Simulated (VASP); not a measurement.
# SbAs in VASP: notebook

Runs on SbAs. Level: PBEsol. Tasks: electric field gradients.

Everything below comes from runs of VASP 6.6.1. Logs are shortened: lines on timing, memory, paths and dates and some standing lists are left out, and cuts for length are marked.

## (1) The cell of the first run

The structure is trigonal, space group R-3m (No. 166). The conventional cell has a = 4.025 Å, b = 4.025 Å, c = 10.837 Å, α = 90.00°, β = 90.00°, γ = 120.00°. Sb (site symmetry -3m) has 6 As at 2.94 Å within 3.9 Å. As (site symmetry -3m) has 6 Sb at 2.94 Å within 3.9 Å.

## (2) Electric field gradients, PBEsol

Input file INCAR:

```
PREC = Accurate
ENCUT = 520
EDIFF = 1E-8
ISMEAR = -1
SIGMA = 0.05
LREAL = F
LASPH = T
NELM = 60
ALGO = Normal
ISIF = 2
LWAVE = F
LCHARG = F
GGA = PS
LEFG = T
NBANDS = 12
```

Input file KPOINTS:

```
Automatic mesh
0
Gamma
  11 11 11
```

Input file POSCAR:

```
SbAs
1.0
    2.0127488605      1.1620610964      3.6123300000
   -2.0127488605      1.1620610964      3.6123300000
    0.0000000000     -2.3241221929      3.6123300000
Sb As
1 1
Direct
    0.5000000000      0.5000000000      0.5000000000
    0.0000000000      0.0000000000      0.0000000000
```

Potentials or basis: VASP PAW PBE potentials, release 64 (Sb, As).

Launch:

```bash
$ cat potpaw_PBE.64/Sb/POTCAR potpaw_PBE.64/As/POTCAR > POTCAR
$ mpirun -np 1 vasp_std > vasp.out
```

OUTCAR:

```text
PREC = Accurate
   ENCUT = 520
   EDIFF = 1E-8
   ISMEAR = -1
   LREAL = F
   LASPH = T
   NELM = 60
   ISIF = 2
   GGA = PS

 ion  position               nearest neighbor table
   1  0.500  0.500  0.500-   2 2.94   2 2.94   2 2.94   2 2.94   2 2.94   2 2.94
   2  0.000  0.000  0.000-   1 2.94   1 2.94   1 2.94   1 2.94   1 2.94   1 2.94

  LATTYP: Found a trigonal (rhomboedric) cell.
 ALAT       =     4.2954012614
 COS(alpha) =     0.5608613182

  Lattice vectors:

 A1 = (   2.0127488605,   1.1620610964,   3.6123300000)
 A2 = (  -2.0127488605,   1.1620610964,   3.6123300000)
 A3 = (   0.0000000000,  -2.3241221929,   3.6123300000)

Analysis of symmetry for initial positions (statically):
=====================================================================
 Subroutine PRICEL returns:
 Original cell was already a primitive cell.

 Routine SETGRP: Setting up the symmetry group for a
 trigonal (rhombohedral) supercell.

 Subroutine GETGRP returns: Found 12 space group operations
 (whereof 12 operations were pure point group operations)
 out of a pool of 12 trial point group operations.

The static configuration has the point symmetry D_3d.

Analysis of symmetry for dynamics (positions and initial velocities):
=====================================================================
 Subroutine PRICEL returns:
 Original cell was already a primitive cell.

 Routine SETGRP: Setting up the symmetry group for a
 trigonal (rhombohedral) supercell.

 Subroutine GETGRP returns: Found 12 space group operations
 (whereof 12 operations were pure point group operations)
 out of a pool of 12 trial point group operations.

The dynamic configuration has the point symmetry D_3d.

 Subroutine INISYM returns: Found 12 space group operations
 (whereof 12 operations are pure point group operations),
 and found     1 'primitive' translations

----------------------------------------------------------------------------------------

                                     Primitive cell

  volume of cell :      50.6941

  direct lattice vectors                    reciprocal lattice vectors
     2.012748860  1.162061096  3.612330000     0.248416486  0.143423325  0.092276545
    -2.012748860  1.162061096  3.612330000    -0.248416486  0.143423325  0.092276545
     0.000000000 -2.324122193  3.612330000     0.000000000 -0.286846651  0.092276545

  length of vectors
     4.295401261  4.295401261  4.295401261     0.301323683  0.301323683  0.301323683

  position of ions in fractional coordinates (direct lattice)
     0.500000000  0.500000000  0.500000000
     0.000000000  0.000000000  0.000000000

  ion indices of the primitive-cell ions
   primitive index   ion index
                 1           1
                 2           2

----------------------------------------------------------------------------------------

 KPOINTS: Automatic mesh

Automatic generation of k-mesh.
 Grid dimensions read from file:
 generate k-points for:   11   11   11

 Generating k-lattice:

  Cartesian coordinates                     Fractional coordinates (reciprocal lattice)
     0.022583317  0.013038484  0.008388777     0.090909091 -0.000000000  0.000000000
    -0.022583317  0.013038484  0.008388777    -0.000000000  0.090909091  0.000000000
     0.000000000 -0.026076968  0.008388777    -0.000000000 -0.000000000  0.090909091

  Length of vectors
     0.027393062  0.027393062  0.027393062

  Shift w.r.t. Gamma in fractional coordinates (k-lattice)
     0.000000000  0.000000000  0.000000000

 Subroutine IBZKPT returns following result:
 ===========================================

 Found    146 irreducible k-points:

 Following reciprocal coordinates:
            Coordinates               Weight
  0.000000  0.000000  0.000000      1.000000
  0.090909 -0.000000  0.000000      6.000000
  0.181818  0.000000 -0.000000      6.000000
  0.272727  0.000000 -0.000000      6.000000
  0.363636 -0.000000 -0.000000      6.000000
  0.454545 -0.000000 -0.000000      6.000000
[... 16 lines left out ...]
 -0.272727  0.181818  0.000000     12.000000
 -0.181818  0.181818  0.000000      6.000000
 [... further k-points ...]
   k-points           NKPTS =    146   k-points in BZ     NKDIM =    146   number of bands    NBANDS=     12
   number of dos      NEDOS =    301   number of ions     NIONS =      2
   total plane-waves  NPLWV =  32768
   dimension x,y,z NGX =    32 NGY =   32 NGZ =   32
   dimension x,y,z NGXF=    64 NGYF=   64 NGZF=   64
   ions per type =               1   1
   NGX,Y,Z   is equivalent  to a cutoff of  12.39, 12.39, 12.39 a.u.
   NGXF,Y,Z  is equivalent  to a cutoff of  24.77, 24.77, 24.77 a.u.
 SYSTEM =  unknown system
   PREC   = accura    normal or accurate (medium, high low for compatibility)
   ISTART =      0    job   : 0-new  1-cont  2-samecut
   ICHARG =      2    charge: 1-file 2-atom 10-const
   ISPIN  =      1    spin polarized calculation?
   LNONCOLLINEAR =      F non collinear calculations
   LSORBIT =      F    spin-orbit coupling
   LASPH  =      T    aspherical Exc in radial PAW
   ENCUT  =  520.0 eV  38.22 Ry    6.18 a.u.   7.99  7.99  7.99*2*pi/ulx,y,z
   NELM   =     60;   NELMIN=  2; NELMDL= -5     # of ELM steps
   EDIFF  = 0.1E-07   stopping-criterion for ELM
   LREAL  =      F    real-space projection
   EDIFFG = 0.1E-06   stopping-criterion for IOM
   NSW    =      0    number of steps for IOM
   IBRION =     -1    ionic relax: 0-MD 1-quasi-New 2-CG
   NFREE  =      0    steps in history (QN), initial steepest desc. (CG)
   ISIF   =      2    stress and relaxation
   ISYM   =      2    0-nonsym 1-usesym 2-fastsym
   POTIM  = 0.5000    time-step for ionic-motion
   TEBEG  =    0.0;   TEEND  =   0.0 temperature during run
   PSTRESS=    0.0 pullay stress
   NELECT =      10.0000    total number of electrons
   NUPDOWN=      -1.0000    fix difference up-down
   EMIN   =  10.00;   EMAX   =-10.00  energy-range for DOS
   EFERMI =   0.00;   METHOD = LEGACY
   ISMEAR =    -1;   SIGMA  =   0.05  broadening in eV -4-tet -1-fermi 0-gaus
   EFERMI_NEDOS =   21; number of points for ismear=-14 and -15
   IALGO  =     38    algorithm
   IMIX   =      4    mixing-type and parameters
     AMIX     =   0.40;   BMIX     =  1.00
     AMIX_MAG =   1.60;   BMIX_MAG =  1.00
  volume/ion in A,a.u.               =      25.35       171.05
  Fermi-wavevector in a.u.,A,eV,Ry     =   0.952992  1.800893 12.356717  0.908193
  Thomas-Fermi vector in A             =   2.081606
   LORBIT       =      0    0 simple, 1 ext, 2 COOP (PROOUT), +10 PAW based schemes
   GGA     = PS    functional components
   LHFCALC =     F    Hartree Fock is set to
   AEXX    =    0.0000 exact exchange contribution
   IVDW    =     0    specifies the selected vdW correction
   LEPSILON=     F    determine dielectric tensor
   LRPA    =     F    only Hartree local field effects (RPA)
 non-spin polarized calculation
  energy-cutoff  :      520.00
  volume of cell :       50.69
 maximum number of plane-waves:      1400
   NGX = 15   NGY = 15   NGZ = 15

 number of electron      10.0000000 magnetization

 Free energy of the ion-electron system (eV)
  ---------------------------------------------------
  ext. energy  EPLUGINS =         0.00000000
  ---------------------------------------------------
  free energy    TOTEN  =        -9.55123295 eV

  energy without entropy =       -9.54333201  energy(sigma->0) =       -9.54728248

 E-fermi :   6.2226     XC(G=0): -10.0050

 val. band max:        6.2087774625   @ k =  -0.4545   0.4545   0.3636
 cond. band min:       6.2424794671   @ k =  -0.4545   0.2727   0.1818
 fundamental gap:      0.0337020046
 Fermi energy:         6.2226296644

 k-point     1 :       0.0000    0.0000    0.0000
  band No.  band energies     occupation
      1      -7.1223      2.00000
      2       1.0736      2.00000
      3       3.7974      2.00000
      4       4.9821      2.00000
      5       4.9821      2.00000
      6       9.7930      0.00000
      7       9.7930      0.00000
      8      10.2254      0.00000
      9      10.9459      0.00000
     10      12.0804      0.00000
     11      12.0804      0.00000
     12      13.9797      0.00000
[... 331 lines left out ...]
 k-point    24 :      -0.1818    0.1818    0.0000
  band No.  band energies     occupation
      1      -6.0749      2.00000
      2      -1.2518      2.00000
      3       3.0441      2.00000
      4       5.3378      2.00000
      5       6.1842      1.36638
      6       6.3131      0.28153
      7       6.3687      0.10214
      8      10.6133      0.00000
      9      11.7639      0.00000
     10      12.4602      0.00000
     11      15.2867      0.00000
     12      16.0001      0.00000

 [... further k-points ...]

------------------------ aborting loop because EDIFF is reached ----------------------------------------

  FORCE on cell =-STRESS in cart. coord.  units (eV):
  Direction    XX          YY          ZZ          XY          YZ          ZX
  --------------------------------------------------------------------------------------
  -------------------------------------------------------------------------------------
  Total       -0.8437103     -0.8437103     -2.0887922      0.0000000      0.0000000      0.0000000
  in kB      -26.6653132    -26.6653132    -66.0159089      0.0000000      0.0000000      0.0000000
  external PRESSURE =     -39.7821784 kB  Pullay stress =       0.0000000 kB

 VOLUME and BASIS-vectors are now :
 -----------------------------------------------------------------------------
  energy-cutoff  :      520.00
  volume of cell :       50.69
      direct lattice vectors                 reciprocal lattice vectors
     2.012748860  1.162061096  3.612330000     0.248416486  0.143423325  0.092276545
    -2.012748860  1.162061096  3.612330000    -0.248416486  0.143423325  0.092276545
     0.000000000 -2.324122193  3.612330000     0.000000000 -0.286846651  0.092276545

 POSITION                                       TOTAL-FORCE (eV/Angst)
 -----------------------------------------------------------------------------------
      0.00000     -0.00000      5.41850         0.000000      0.000000      0.000000
      0.00000      0.00000      0.00000         0.000000     -0.000000      0.000000
 -----------------------------------------------------------------------------------
    total drift:                               -0.000000     -0.000000     -0.000000

  FREE ENERGIE OF THE ION-ELECTRON SYSTEM (eV)
  ---------------------------------------------------
  free  energy   TOTEN  =        -9.5512329514 eV

  energy  without entropy=       -9.5433320138  energy(sigma->0) =       -9.54728248

 Electric field gradients (V/A^2)
---------------------------------------------------------------------
 ion       V_xx      V_yy      V_zz      V_xy      V_xz      V_yz
---------------------------------------------------------------------
   1     -12.506   -12.506    25.011     0.000     0.000     0.000
   2     -19.423   -19.423    38.845    -0.000     0.000     0.000
---------------------------------------------------------------------

 Electric field gradients after diagonalization (V/A^2)
 (convention: |V_zz| > |V_xx| > |V_yy|)
----------------------------------------------------------------------
 ion       V_xx      V_yy      V_zz     asymmetry (V_yy - V_xx)/ V_zz
----------------------------------------------------------------------
   1     -12.506   -12.506    25.011       0.000
   2     -19.423   -19.423    38.845       0.000
----------------------------------------------------------------------

           NMR quadrupolar parameters

 Cq : quadrupolar parameter    Cq=e*Q*V_zz/h
 eta: asymmetry parameters     (V_yy - V_xx)/ V_zz
 Q  : nuclear electric quadrupole moment in mb (millibarn)
----------------------------------------------------------------------
 ion       Cq(MHz)       eta       Q (mb)
----------------------------------------------------------------------
   1       0.060       0.000       1.000
   2       0.094       0.000       1.000
----------------------------------------------------------------------
```

Wall time 59 s (1 thread of Intel Xeon Platinum 8375C at 2.90GHz (Ice Lake), shared host); peak memory 0.24 GiB.

What came out:

```yaml
Free_energy: -9.5512 eV
Pressure: -4.0 GPa
Band_gap_on_the_k_mesh: zero (band 5 reaches 6.78 eV, above the bottom of band 6 at 5.85 eV)
```

Electric field gradients, principal values (V/Å²):
```csv
atom,least,middle,greatest (by size)
1 Sb,-12.506,-12.506,25.011
2 As,-19.423,-19.423,38.845
```

Caveat: without QUAD_EFG the Cq values of the log hold for a quadrupole moment of 1 mb, not for the nuclei; the PAW data sets were made with another functional, which shifts forces and pressure a little; spin-orbit coupling is left out, which moves the levels of the heavy elements.

## (3) Electric field gradients, PBEsol

Input file INCAR:

```
SYSTEM = SbAs
PREC = Accurate ; ENCUT = 520
EDIFF = 1E-8 ; ISMEAR = -1
SIGMA = 0.05 ; LREAL = .FALSE.
LASPH = .TRUE. ; NELM = 100
ALGO = Normal ; ISIF = 2
LWAVE = .FALSE. ; LCHARG = .FALSE.
GGA = PS ; LEFG = .TRUE.
NBANDS = 12
```

Input file KPOINTS:

```
Automatic mesh
0
G
  11 11 11
  0 0 0
```

POSCAR is that of step 2.

Potentials or basis: VASP PAW PBE potentials, release 64 (Sb, As).

Launch:

```bash
$ cat potpaw_PBE.64/Sb/POTCAR potpaw_PBE.64/As/POTCAR > POTCAR
$ mpirun -np 1 vasp_std > vasp.out
```

OUTCAR:

```text
SYSTEM = SbAs
   PREC = Accurate
   ENCUT = 520
   EDIFF = 1E-8
   ISMEAR = -1
   LREAL = .FALSE.
   LASPH = .TRUE.
   NELM = 100
   ISIF = 2
   GGA = PS

 ion  position               nearest neighbor table
   1  0.500  0.500  0.500-   2 2.94   2 2.94   2 2.94   2 2.94   2 2.94   2 2.94
   2  0.000  0.000  0.000-   1 2.94   1 2.94   1 2.94   1 2.94   1 2.94   1 2.94

  LATTYP: Found a trigonal (rhomboedric) cell.
 ALAT       =     4.2954012614
 COS(alpha) =     0.5608613182

  Lattice vectors:

 A1 = (   2.0127488605,   1.1620610964,   3.6123300000)
 A2 = (  -2.0127488605,   1.1620610964,   3.6123300000)
 A3 = (   0.0000000000,  -2.3241221929,   3.6123300000)

Analysis of symmetry for initial positions (statically):
=====================================================================
 Subroutine PRICEL returns:
 Original cell was already a primitive cell.

 Routine SETGRP: Setting up the symmetry group for a
[... 548 lines left out ...]
  energy-cutoff  :      520.00
  volume of cell :       50.69
      direct lattice vectors                 reciprocal lattice vectors
     2.012748860  1.162061096  3.612330000     0.248416486  0.143423325  0.092276545
    -2.012748860  1.162061096  3.612330000    -0.248416486  0.143423325  0.092276545
     0.000000000 -2.324122193  3.612330000     0.000000000 -0.286846651  0.092276545

 POSITION                                       TOTAL-FORCE (eV/Angst)
 -----------------------------------------------------------------------------------
      0.00000     -0.00000      5.41850         0.000000      0.000000      0.000000
      0.00000      0.00000      0.00000         0.000000     -0.000000      0.000000
 -----------------------------------------------------------------------------------
    total drift:                               -0.000000     -0.000000     -0.000000

  FREE ENERGIE OF THE ION-ELECTRON SYSTEM (eV)
  ---------------------------------------------------
  free  energy   TOTEN  =        -9.5512329514 eV

  energy  without entropy=       -9.5433320138  energy(sigma->0) =       -9.54728248

 Electric field gradients (V/A^2)
---------------------------------------------------------------------
 ion       V_xx      V_yy      V_zz      V_xy      V_xz      V_yz
---------------------------------------------------------------------
   1     -12.506   -12.506    25.011     0.000     0.000     0.000
   2     -19.423   -19.423    38.845    -0.000     0.000     0.000
---------------------------------------------------------------------

 Electric field gradients after diagonalization (V/A^2)
 (convention: |V_zz| > |V_xx| > |V_yy|)
----------------------------------------------------------------------
 ion       V_xx      V_yy      V_zz     asymmetry (V_yy - V_xx)/ V_zz
----------------------------------------------------------------------
   1     -12.506   -12.506    25.011       0.000
   2     -19.423   -19.423    38.845       0.000
----------------------------------------------------------------------

           NMR quadrupolar parameters

 Cq : quadrupolar parameter    Cq=e*Q*V_zz/h
 eta: asymmetry parameters     (V_yy - V_xx)/ V_zz
 Q  : nuclear electric quadrupole moment in mb (millibarn)
----------------------------------------------------------------------
 ion       Cq(MHz)       eta       Q (mb)
----------------------------------------------------------------------
   1       0.060       0.000       1.000
   2       0.094       0.000       1.000
----------------------------------------------------------------------
```

stdout:

```text
POSCAR found type information on POSCAR SbAs
 POSCAR found :  2 types and       2 ions
 scaLAPACK will be used
 -----------------------------------------------------------------------------
|                                                                             |
|                                                                             |
|     You enforced a specific xc type in the INCAR file but a different       |
|     I HOPE YOU KNOW WHAT YOU ARE DOING!                                     |
|                                                                             |
 -----------------------------------------------------------------------------

 LDA part: xc-table for (Slater+PW92), standard interpolation
 POSCAR, INCAR and KPOINTS ok, starting setup
 FFT: planning ... GRIDC
 FFT: planning ... GRID_SOFT
 FFT: planning ... GRID
 WAVECAR not read
 entering main loop
ion   1

ion   2
```

It took 56 s on 1 thread of Intel Xeon Platinum 8375C at 2.90GHz (Ice Lake), shared host; peak memory 0.24 GiB.

Results:

```yaml
Free_energy: -9.5512 eV
Pressure: -4.0 GPa
Band_gap_on_the_k_mesh: zero (band 5 reaches 6.78 eV, above the bottom of band 6 at 5.85 eV)
```

Levels at points of the mesh, in eV from the Fermi level:
| k point | band 3 | band 4 | band 5 | band 6 | band 7 | band 8 |
| --- | --- | --- | --- | --- | --- | --- |
| (0.00, 0.00, 0.00) | -2.43 | -1.24 | -1.24 | 3.57 | 3.57 | 4.00 |

Electric field gradients, principal values (V/Å²):
```csv
atom,least,middle,greatest (by size)
1 Sb,-12.506,-12.506,25.011
2 As,-19.423,-19.423,38.845
```

Caveat: without QUAD_EFG the Cq values of the log hold for a quadrupole moment of 1 mb, not for the nuclei; the PAW data sets were made with another functional, which shifts forces and pressure a little; spin-orbit coupling is left out, which moves the levels of the heavy elements.

(Part 1 of 2 ends here.)
